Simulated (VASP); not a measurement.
# LuTl (P4/mmm) in VASP: notebook

The runs below take LuTl through single point, with LDA.

All numbers are computed with VASP 6.6.1; they aren't measurements. Logs are shortened: lines on timing, memory, paths and dates and some standing lists are left out, and cuts for length are marked.

**1. The cell of the first run**

It takes space group P4/mmm (No. 123, tetragonal). Conventional cell: a = 3.642 Å, b = 3.642 Å, c = 3.993 Å, α = 90.00°, β = 90.00°, γ = 90.00°. Within 4.3 Å of Lu (site symmetry 4/mmm) lie 8 Tl at 3.26 Å and 6 Lu at 3.64 to 3.99 Å. Tl (site symmetry 4/mmm) has 8 Lu at 3.26 Å and 6 Tl at 3.64 to 3.99 Å within 4.3 Å.

**2. Single point, LDA**

Input file INCAR:

```
SYSTEM = LuTl
  ALGO = Normal
  EDIFF = 1E-6
  ENCUT = 600
  GGA = CA
  GGA_COMPAT = .FALSE.
  ISIF = 2
  ISMEAR = 1
  LASPH = .TRUE.
  LCHARG = .FALSE.
  LREAL = .FALSE.
  LWAVE = .FALSE.
  NBANDS = 26
  NELM = 120
  PREC = Accurate
  SIGMA = 0.3
```

Input file KPOINTS:

```
k-points
0
G
  7 7 6
  0 0 0
```

Input file POSCAR:

```
LuTl
1.0
    3.6421763460      0.0000000000      0.0000000000
    0.0000000000      3.6421763460      0.0000000000
    0.0000000000      0.0000000000      3.9933779218
Lu Tl
1 1
Direct
    0.0000000000      0.0000000000      0.0000000000
    0.5000000000      0.5000000000      0.5000000000
```

Potentials or basis: VASP PAW PBE potentials, release 64 (Lu, Tl_d).

On the command line:

```bash
$ cat potpaw_PBE.64/Lu/POTCAR potpaw_PBE.64/Tl_d/POTCAR > POTCAR
$ mpirun -np 1 vasp_std > vasp.out
```

OUTCAR:

```text
SYSTEM = LuTl
   EDIFF = 1E-6
   ENCUT = 600
   GGA = CA
   ISIF = 2
   ISMEAR = 1
   LASPH = .TRUE.
   LREAL = .FALSE.
   NELM = 120
   PREC = Accurate

 ion  position               nearest neighbor table
   1  0.000  0.000  0.000-   2 3.26   2 3.26   2 3.26   2 3.26   2 3.26   2 3.26   2 3.26   2 3.26

   2  0.500  0.500  0.500-   1 3.26   1 3.26   1 3.26   1 3.26   1 3.26   1 3.26   1 3.26   1 3.26

  LATTYP: Found a simple tetragonal cell.
 ALAT       =     3.6421763460
 C/A-ratio  =     1.0964262964

  Lattice vectors:

 A1 = (   3.6421763460,   0.0000000000,   0.0000000000)
 A2 = (   0.0000000000,   3.6421763460,   0.0000000000)
 A3 = (   0.0000000000,   0.0000000000,   3.9933779218)

Analysis of symmetry for initial positions (statically):
=====================================================================
 Subroutine PRICEL returns:
 Original cell was already a primitive cell.

 Routine SETGRP: Setting up the symmetry group for a
 simple tetragonal supercell.

 Subroutine GETGRP returns: Found 16 space group operations
 (whereof 16 operations were pure point group operations)
 out of a pool of 16 trial point group operations.

The static configuration has the point symmetry D_4h.

Analysis of symmetry for dynamics (positions and initial velocities):
=====================================================================
 Subroutine PRICEL returns:
 Original cell was already a primitive cell.

 Routine SETGRP: Setting up the symmetry group for a
 simple tetragonal supercell.

 Subroutine GETGRP returns: Found 16 space group operations
 (whereof 16 operations were pure point group operations)
 out of a pool of 16 trial point group operations.

The dynamic configuration has the point symmetry D_4h.

 Subroutine INISYM returns: Found 16 space group operations
 (whereof 16 operations are pure point group operations),
 and found     1 'primitive' translations

----------------------------------------------------------------------------------------

                                     Primitive cell

  volume of cell :      52.9739

  direct lattice vectors                    reciprocal lattice vectors
     3.642176346  0.000000000  0.000000000     0.274561115  0.000000000  0.000000000
     0.000000000  3.642176346  0.000000000     0.000000000  0.274561115  0.000000000
     0.000000000  0.000000000  3.993377922     0.000000000  0.000000000  0.250414566

  length of vectors
[... 80 lines left out ...]
   ENCUT  =  600.0 eV  44.10 Ry    6.64 a.u.   7.27  7.27  7.98*2*pi/ulx,y,z
   NELM   =    120;   NELMIN=  2; NELMDL= -5     # of ELM steps
   EDIFF  = 0.1E-05   stopping-criterion for ELM
   LREAL  =      F    real-space projection
   EDIFFG = 0.1E-04   stopping-criterion for IOM
   NSW    =      0    number of steps for IOM
   IBRION =     -1    ionic relax: 0-MD 1-quasi-New 2-CG
   NFREE  =      0    steps in history (QN), initial steepest desc. (CG)
   ISIF   =      2    stress and relaxation
   ISYM   =      2    0-nonsym 1-usesym 2-fastsym
   POTIM  = 0.5000    time-step for ionic-motion
   TEBEG  =    0.0;   TEEND  =   0.0 temperature during run
   PSTRESS=    0.0 pullay stress
   NELECT =      38.0000    total number of electrons
   NUPDOWN=      -1.0000    fix difference up-down
   EMIN   =  10.00;   EMAX   =-10.00  energy-range for DOS
   EFERMI =   0.00;   METHOD = LEGACY
   ISMEAR =     1;   SIGMA  =   0.30  broadening in eV -4-tet -1-fermi 0-gaus
   EFERMI_NEDOS =   21; number of points for ismear=-14 and -15
   IALGO  =     38    algorithm
   IMIX   =      4    mixing-type and parameters
     AMIX     =   0.40;   BMIX     =  1.00
     AMIX_MAG =   1.60;   BMIX_MAG =  1.00
  volume/ion in A,a.u.               =      26.49       178.74
  Fermi-wavevector in a.u.,A,eV,Ry     =   1.465487  2.769369 29.220574  2.147652
  Thomas-Fermi vector in A             =   2.581338
   LORBIT       =      0    0 simple, 1 ext, 2 COOP (PROOUT), +10 PAW based schemes
   GGA     = CA    functional components
   LHFCALC =     F    Hartree Fock is set to
   AEXX    =    0.0000 exact exchange contribution
   IVDW    =     0    specifies the selected vdW correction
   LEPSILON=     F    determine dielectric tensor
   LRPA    =     F    only Hartree local field effects (RPA)
 non-spin polarized calculation
 Methfessel and Paxton  Order N= 1 SIGMA  =   0.30
  energy-cutoff  :      600.00
  volume of cell :       52.97
 maximum number of plane-waves:      1796
 NGX is ok and might be reduce to    30
   NGX = 15   NGY = 15   NGZ = 15

 number of electron      38.0000001 magnetization

 Free energy of the ion-electron system (eV)
  ---------------------------------------------------
  ext. energy  EPLUGINS =         0.00000000
  ---------------------------------------------------
  free energy    TOTEN  =        -8.76402089 eV

  energy without entropy =       -8.76668536  energy(sigma->0) =       -8.76490905

 E-fermi :   5.0594     XC(G=0): -11.1911

 val. band max:        5.0574143756   @ k =   0.0000   0.0000   0.3333
 cond. band min:       5.0593911956   @ k =   0.0000   0.0000   0.5000
 fundamental gap:      0.0019768200
 Fermi energy:         5.0593531350

 k-point     1 :       0.0000    0.0000    0.0000
  band No.  band energies     occupation
      1     -51.6142      2.00000
      2     -22.4732      2.00000
      3     -22.3654      2.00000
      4     -22.3654      2.00000
      5      -6.6582      2.00000
      6      -6.5683      2.00000
[... 685 lines left out ...]
     25      10.5370     -0.00000
     26      12.2732      0.00000

 [... further k-points ...]

------------------------ aborting loop because EDIFF is reached ----------------------------------------

  FORCE on cell =-STRESS in cart. coord.  units (eV):
  Direction    XX          YY          ZZ          XY          YZ          ZX
  --------------------------------------------------------------------------------------
  -------------------------------------------------------------------------------------
  Total       -2.1596340     -2.1596340     -1.6201683      0.0000000     -0.0000000      0.0000000
  in kB      -65.3173240    -65.3173240    -49.0013865      0.0000000     -0.0000000      0.0000000
  external PRESSURE =     -59.8786781 kB  Pullay stress =       0.0000000 kB

 VOLUME and BASIS-vectors are now :
 -----------------------------------------------------------------------------
  energy-cutoff  :      600.00
  volume of cell :       52.97
      direct lattice vectors                 reciprocal lattice vectors
     3.642176346  0.000000000  0.000000000     0.274561115  0.000000000  0.000000000
     0.000000000  3.642176346  0.000000000     0.000000000  0.274561115  0.000000000
     0.000000000  0.000000000  3.993377922     0.000000000  0.000000000  0.250414566

 POSITION                                       TOTAL-FORCE (eV/Angst)
 -----------------------------------------------------------------------------------
      0.00000      0.00000      0.00000         0.000000      0.000000      0.000000
      1.82109      1.82109      1.99669         0.000000      0.000000      0.000000
 -----------------------------------------------------------------------------------
    total drift:                                0.000000      0.000000      0.000000

  FREE ENERGIE OF THE ION-ELECTRON SYSTEM (eV)
  ---------------------------------------------------
  free  energy   TOTEN  =        -8.7640208928 eV

  energy  without entropy=       -8.7666853585  energy(sigma->0) =       -8.76490905
```

stdout:

```text
POSCAR found type information on POSCAR LuTl
 POSCAR found :  2 types and       2 ions
 scaLAPACK will be used
 -----------------------------------------------------------------------------
|                                                                             |
|                                                                             |
|     You enforced a specific xc type in the INCAR file but a different       |
|     I HOPE YOU KNOW WHAT YOU ARE DOING!                                     |
|                                                                             |
 -----------------------------------------------------------------------------

 LDA part: xc-table for (Slater(with rela. corr.)+CA(PZ))
 , standard interpolation
 POSCAR, INCAR and KPOINTS ok, starting setup
 FFT: planning ... GRIDC
 FFT: planning ... GRID_SOFT
 FFT: planning ... GRID
 WAVECAR not read
 entering main loop
```

Run time: 56 s. Hardware: 1 thread of Intel Xeon (Emerald Rapids), shared host; peak memory 0.21 GiB.

Results:

```yaml
Free_energy: -8.7640 eV
Pressure: -6.0 GPa
Band_gap_on_the_k_mesh: zero (bands 19 and 20 overlap by 1.95 eV)
```

Stress tensor (GPa, compression positive):
```
-6.53  0.00  0.00
 0.00 -6.53  0.00
 0.00  0.00 -4.90
```

Levels at points of the mesh, in eV from the Fermi level:
| k point | band 17 | band 18 | band 19 | band 20 | band 21 | band 22 |
| --- | --- | --- | --- | --- | --- | --- |
| (0.00, 0.00, 0.00) | -5.69 | -0.14 | -0.01 | 1.82 | 3.56 | 3.56 |
| (0.00, 0.00, 0.50) | -5.68 | -4.92 | 0.00 | 1.05 | 1.05 | 3.49 |

Caveat: the cell stands under tension; the PAW data sets were made with another functional, which shifts forces and pressure a little; spin-orbit coupling is left out, which moves the levels of the heavy elements.

**3. Single point, LDA**

This run uses another cell than the first one, of 25.47 Å³/atom.

Input file INCAR:

```
  ALGO = Normal
  EDIFF = 1E-6
  ENCUT = 600
  GGA = CA
  GGA_COMPAT = F
  ISIF = 2
  ISMEAR = 1
  LASPH = T
  LCHARG = F
  LREAL = F
  LWAVE = F
  NBANDS = 26
  NELM = 120
  PREC = Accurate
  SIGMA = 0.3
```

Input file KPOINTS:

```
k-points
0
Gamma
  7 7 6
```

Input file POSCAR:

```
LuTl
1.0
    3.5948700000      0.0000000000      0.0000000000
    0.0000000000      3.5948700000      0.0000000000
    0.0000000000      0.0000000000      3.9415100000
Lu Tl
1 1
Direct
    0.0000000000      0.0000000000      0.0000000000
    0.5000000000      0.5000000000      0.5000000000
```

Potentials or basis: VASP PAW PBE potentials, release 64 (Lu, Tl_d).

On the command line:

```bash
$ cat potpaw_PBE.64/Lu/POTCAR potpaw_PBE.64/Tl_d/POTCAR > POTCAR
$ mpirun -np 1 vasp_std > vasp.out
```

Run time: 52 s. Hardware: 1 thread of Intel Xeon (Emerald Rapids), shared host; peak memory 0.21 GiB.

Results (log left out):

* Free energy: -8.8283 eV
* Pressure: -4.1 GPa
* Band gap on the k mesh: zero (bands 19 and 20 overlap by 1.97 eV)

Stress tensor (GPa, compression positive):
```
-4.67  0.00  0.00
 0.00 -4.67  0.00
 0.00  0.00 -2.93
```

Levels at points of the mesh, in eV from the Fermi level:
| k point | band 15 | band 16 | band 17 | band 18 | band 19 | band 20 | band 21 | band 22 | band 23 | band 24 |
| --- | --- | --- | --- | --- | --- | --- | --- | --- | --- | --- |
| (0.00, 0.00, 0.00) | -5.60 | -5.60 | -5.60 | -0.15 | -0.02 | 1.91 | 3.70 | 3.70 | 3.74 | 3.74 |
| (0.00, 0.00, 0.50) | -5.59 | -5.58 | -5.58 | -5.04 | -0.04 | 1.06 | 1.06 | 3.63 | 4.08 | 7.64 |

Caveat: the cell stands under tension; the PAW data sets were made with another functional, which shifts forces and pressure a little; spin-orbit coupling is left out, which moves the levels of the heavy elements.

The gap in the log of VASP goes by the Fermi energy; the results here count the filled bands.